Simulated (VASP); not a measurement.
# Co3W (Pm-3m) in VASP: single point with r2SCAN

Aim: the single point of Co3W with r2SCAN.

Program: VASP 6.6.1. These are calculated values, not measurements. Logs are shortened: lines on timing, memory, paths and dates and some standing lists are left out, and cuts for length are marked.

### Step 1. The cell of the first run

The structure is cubic, space group Pm-3m (No. 221). The conventional cell has a = 3.567 Å, b = 3.567 Å, c = 3.567 Å, α = 90.00°, β = 90.00°, γ = 90.00°. Co (site symmetry 4/mmm) has 8 Co at 2.52 Å and 4 W at 2.52 Å within 3.3 Å. Within 3.3 Å of W (site symmetry m-3m) lie 12 Co at 2.52 Å.

### Step 2. Single point, r2SCAN, collinear spin, ferromagnetic start

Input file POSCAR:

```
Co3W
1.0
    3.5668730067      0.0000000000      0.0000000000
    0.0000000000      3.5668730067      0.0000000000
    0.0000000000      0.0000000000      3.5668730067
Co W
3 1
Direct
    0.5000000000      0.5000000000      0.0000000000
    0.5000000000      0.0000000000      0.5000000000
    0.0000000000      0.5000000000      0.5000000000
    0.0000000000      0.0000000000      0.0000000000
```

Input file INCAR.step1:

```
ALGO = Normal
EDIFF = 1E-4
ENCUT = 520
GGA = PE
ISMEAR = 0
ISPIN = 2
LASPH = True
LCHARG = False
LMAXMIX = 4
LREAL = False
LWAVE = True
MAGMOM = -0.32 -0.32 -0.32 0
NBANDS = 32
NELM = 150
PREC = Accurate
SIGMA = 0.1
```

Input file INCAR.step2:

```
ALGO = Normal
EDIFF = 1E-7
ENCUT = 520
ISIF = 2
ISMEAR = 0
ISPIN = 2
ISTART = 1
LASPH = True
LCHARG = False
LMAXMIX = 4
LMIXTAU = True
LORBIT = 11
LREAL = False
LWAVE = False
MAGMOM = -0.32 -0.32 -0.32 0
METAGGA = R2SCAN
NBANDS = 32
NELM = 150
PREC = Accurate
SIGMA = 0.1
```

Input file KPOINTS:

```
k-points
0
Gamma
  12 12 12
```

Potentials or basis: VASP PAW PBE potentials, release 64 (Co, W_sv).

Run with:

```console
> cat potpaw_PBE.64/Co/POTCAR potpaw_PBE.64/W_sv/POTCAR > POTCAR
> cp INCAR.step1 INCAR
> mpirun -np 1 vasp_std > vasp.out
> cp INCAR.step2 INCAR
> mpirun -np 1 vasp_std > vasp.out
```

OUTCAR:

```text
EDIFF = 1E-7
   ENCUT = 520
   ISIF = 2
   ISMEAR = 0
   ISPIN = 2
   ISTART = 1
   LASPH = True
   LORBIT = 11
   LREAL = False
   METAGGA = R2SCAN
   NELM = 150
   PREC = Accurate

 ion  position               nearest neighbor table
   1  0.500  0.500  0.000-   2 2.52   3 2.52   4 2.52   2 2.52   3 2.52   2 2.52   4 2.52   2 2.52
                             3 2.52   4 2.52   3 2.52   4 2.52
   2  0.500  0.000  0.500-   1 2.52   3 2.52   4 2.52   1 2.52   4 2.52   1 2.52   3 2.52   1 2.52
                             3 2.52   4 2.52   4 2.52   3 2.52
   3  0.000  0.500  0.500-   1 2.52   2 2.52   4 2.52   1 2.52   4 2.52   2 2.52   4 2.52   4 2.52
                             1 2.52   2 2.52   1 2.52   2 2.52
   4  0.000  0.000  0.000-   1 2.52   2 2.52   3 2.52   2 2.52   3 2.52   1 2.52   3 2.52   3 2.52
                             1 2.52   2 2.52   2 2.52   1 2.52

  LATTYP: Found a simple cubic cell.
 ALAT       =     3.5668730067

  Lattice vectors:

 A1 = (   3.5668730067,   0.0000000000,   0.0000000000)
 A2 = (   0.0000000000,   3.5668730067,   0.0000000000)
 A3 = (   0.0000000000,   0.0000000000,   3.5668730067)

Analysis of symmetry for initial positions (statically):
=====================================================================
 Subroutine PRICEL returns:
 Original cell was already a primitive cell.

 Routine SETGRP: Setting up the symmetry group for a
 simple cubic supercell.

 Subroutine GETGRP returns: Found 48 space group operations
 (whereof 48 operations were pure point group operations)
 out of a pool of 48 trial point group operations.

The static configuration has the point symmetry O_h .

Analysis of symmetry for dynamics (positions and initial velocities):
=====================================================================
 Subroutine PRICEL returns:
 Original cell was already a primitive cell.

 Routine SETGRP: Setting up the symmetry group for a
 simple cubic supercell.

 Subroutine GETGRP returns: Found 48 space group operations
 (whereof 48 operations were pure point group operations)
 out of a pool of 48 trial point group operations.

The dynamic configuration has the point symmetry O_h .

Analysis of structural, dynamic, and magnetic symmetry:
=====================================================================
 Subroutine PRICEL returns:
 Original cell was already a primitive cell.

 Routine SETGRP: Setting up the symmetry group for a
[... 131 lines left out ...]
  volume/ion in A,a.u.               =      11.34        76.56
  Fermi-wavevector in a.u.,A,eV,Ry     =   1.582639  2.990754 34.079131  2.504746
  Thomas-Fermi vector in A             =   2.682531
   LORBIT       =     11    0 simple, 1 ext, 2 COOP (PROOUT), +10 PAW based schemes
   METAGGA = R2SCAN    functional components
   LHFCALC =     F    Hartree Fock is set to
   AEXX    =    0.0000 exact exchange contribution
   IVDW    =     0    specifies the selected vdW correction
   LEPSILON=     F    determine dielectric tensor
   LRPA    =     F    only Hartree local field effects (RPA)
 spin polarized calculation
 Gauss-broadening in eV      SIGMA  =   0.10
  energy-cutoff  :      520.00
  volume of cell :       45.38
 maximum number of plane-waves:      1240
 NGX is ok and might be reduce to    28
   NGX = 13   NGY = 13   NGZ = 13

 number of electron      41.0000030 magnetization      -1.0170767

 Free energy of the ion-electron system (eV)
  ---------------------------------------------------
  ext. energy  EPLUGINS =         0.00000000
  ---------------------------------------------------
  free energy    TOTEN  =       -90.48273012 eV

  energy without entropy =      -90.47641472  energy(sigma->0) =      -90.47957242

 E-fermi :  11.5669     XC(G=0): -15.1766

 val. band max:       11.5628165164   @ k =   0.5000   0.5000   0.5000
 cond. band min:      11.5791656113   @ k =   0.4167   0.0833   0.0000
 fundamental gap:      0.0163490948
 Fermi energy:        11.5668668378

 spin component 1

 k-point     1 :       0.0000    0.0000    0.0000
  band No.  band energies     occupation
      1     -65.1071      1.00000
      2     -28.6587      1.00000
      3     -28.6587      1.00000
      4     -28.6587      1.00000
      5       1.2954      1.00000
      6       5.2019      1.00000
[... 829 lines left out ...]
     31      24.4785      0.00000
     32      24.5511      0.00000

 [... further k-points ...]

 spin component 2

 k-point     1 :       0.0000    0.0000    0.0000
  band No.  band energies     occupation
      1     -64.9855      1.00000
      2     -28.4968      1.00000
      3     -28.4968      1.00000
      4     -28.4968      1.00000
      5       1.5432      1.00000
      6       5.1747      1.00000
[... 829 lines left out ...]
     31      24.4089      0.00000
     32      24.4994      0.00000

 [... further k-points ...]
[... 5 lines left out ...]
  --------------------------------------------------------------------------------------
  -------------------------------------------------------------------------------------
  Total        0.0212556      0.0212556      0.0212556      0.0000000      0.0000000     -0.0000000
  in kB        0.7504477      0.7504477      0.7504477      0.0000000      0.0000000     -0.0000000
  external PRESSURE =       0.7504477 kB  Pullay stress =       0.0000000 kB

 VOLUME and BASIS-vectors are now :
 -----------------------------------------------------------------------------
  energy-cutoff  :      520.00
  volume of cell :       45.38
      direct lattice vectors                 reciprocal lattice vectors
     3.566873007  0.000000000  0.000000000     0.280357612  0.000000000  0.000000000
     0.000000000  3.566873007  0.000000000     0.000000000  0.280357612  0.000000000
     0.000000000  0.000000000  3.566873007     0.000000000  0.000000000  0.280357612

 POSITION                                       TOTAL-FORCE (eV/Angst)
 -----------------------------------------------------------------------------------
      1.78344      1.78344      0.00000         0.000000      0.000000      0.000000
      1.78344      0.00000      1.78344         0.000000      0.000000      0.000000
      0.00000      1.78344      1.78344         0.000000      0.000000      0.000000
      0.00000      0.00000      0.00000         0.000000      0.000000      0.000000
 -----------------------------------------------------------------------------------
    total drift:                                0.000000      0.000000      0.000000

  FREE ENERGIE OF THE ION-ELECTRON SYSTEM (eV)
  ---------------------------------------------------
  free  energy   TOTEN  =       -90.4827301214 eV

  energy  without entropy=      -90.4764147239  energy(sigma->0) =      -90.47957242

 total charge

# of ion       s       p       d       tot
------------------------------------------
    1        0.537   0.634   7.373   8.544
    2        0.537   0.634   7.373   8.544
    3        0.537   0.634   7.373   8.544
    4        2.440   6.348   3.252  12.040
--------------------------------------------------
tot          4.052   8.251  25.370  37.673

 magnetization (x)

# of ion       s       p       d       tot
------------------------------------------
    1        0.007   0.033  -0.499  -0.459
    2        0.007   0.033  -0.499  -0.459
    3        0.007   0.033  -0.499  -0.459
    4        0.007   0.034   0.199   0.240
--------------------------------------------------
tot          0.028   0.133  -1.299  -1.138
```

OUTCAR.step1:

```text
EDIFF = 1E-4
   ENCUT = 520
   GGA = PE
   ISMEAR = 0
[... 1934 lines left out ...]
      1.78344      1.78344      0.00000         0.000000      0.000000      0.000000
      1.78344      0.00000      1.78344         0.000000      0.000000      0.000000
      0.00000      1.78344      1.78344         0.000000      0.000000      0.000000
      0.00000      0.00000      0.00000         0.000000      0.000000      0.000000
 -----------------------------------------------------------------------------------
    total drift:                                0.000000      0.000000      0.000000

  FREE ENERGIE OF THE ION-ELECTRON SYSTEM (eV)
  ---------------------------------------------------
  free  energy   TOTEN  =       -34.2553224412 eV

  energy  without entropy=      -34.2429226499  energy(sigma->0) =      -34.24912255
```

OSZICAR.step1:

```text
N       E                     dE             d eps       ncg     rms          rms(c)
DAV:   1     0.319994441175E+03    0.31999E+03   -0.18125E+04 10800   0.165E+03
DAV:   2    -0.180278020099E+02   -0.33802E+03   -0.31971E+03 10984   0.389E+02
DAV:   3    -0.383252392564E+02   -0.20297E+02   -0.19334E+02 12344   0.112E+02
DAV:   4    -0.386826687771E+02   -0.35743E+00   -0.35696E+00 11760   0.152E+01
DAV:   5    -0.386974574078E+02   -0.14789E-01   -0.14788E-01 15968   0.263E+00    0.301E+01
DAV:   6    -0.409515904720E+02   -0.22541E+01   -0.37486E+01 11736   0.826E+01    0.222E+01
DAV:   7    -0.348905272593E+02    0.60611E+01   -0.32994E+01 12832   0.561E+01    0.923E+00
DAV:   8    -0.342812324945E+02    0.60929E+00   -0.14718E+00 14624   0.135E+01    0.153E+00
DAV:   9    -0.342609240736E+02    0.20308E-01   -0.51532E-02 12368   0.167E+00    0.873E-01
DAV:  10    -0.342519052512E+02    0.90188E-02   -0.77991E-03 14304   0.818E-01    0.359E-01
DAV:  11    -0.342528853945E+02   -0.98014E-03   -0.19431E-03 14192   0.408E-01    0.270E-01
DAV:  12    -0.342538026638E+02   -0.91727E-03   -0.82394E-04 10112   0.314E-01    0.205E-01
DAV:  13    -0.342550926430E+02   -0.12900E-02   -0.11953E-02 13760   0.126E+00    0.152E-01
DAV:  14    -0.342553272380E+02   -0.23459E-03   -0.96123E-04 12672   0.353E-01    0.682E-02
DAV:  15    -0.342553224412E+02    0.47968E-05   -0.53806E-05  5688   0.845E-02
   1 F= -.34255322E+02 E0= -.34249123E+02  d E =-.123998E-01  mag=    -0.7072
```

Wall time 6 min (1 thread of Intel Xeon 6975P-C (Granite Rapids), shared host); peak memory 0.3 GiB.

What came out:

```
Free energy                                           : -90.4827 eV
Pressure                                              : 0.1 GPa
Band gap on the k mesh                                : zero (filled and empty bands overlap)
Net moment                                            : -1.02 μB per cell
Site moments                                          : Co -0.46; W +0.24 μB
Valence electrons inside the program's atomic spheres : Co 8.54; W 12.04
```

Caveat: the PAW data sets were made with another functional, which shifts forces and pressure a little; spin-orbit coupling is left out, which moves the levels of the heavy elements.
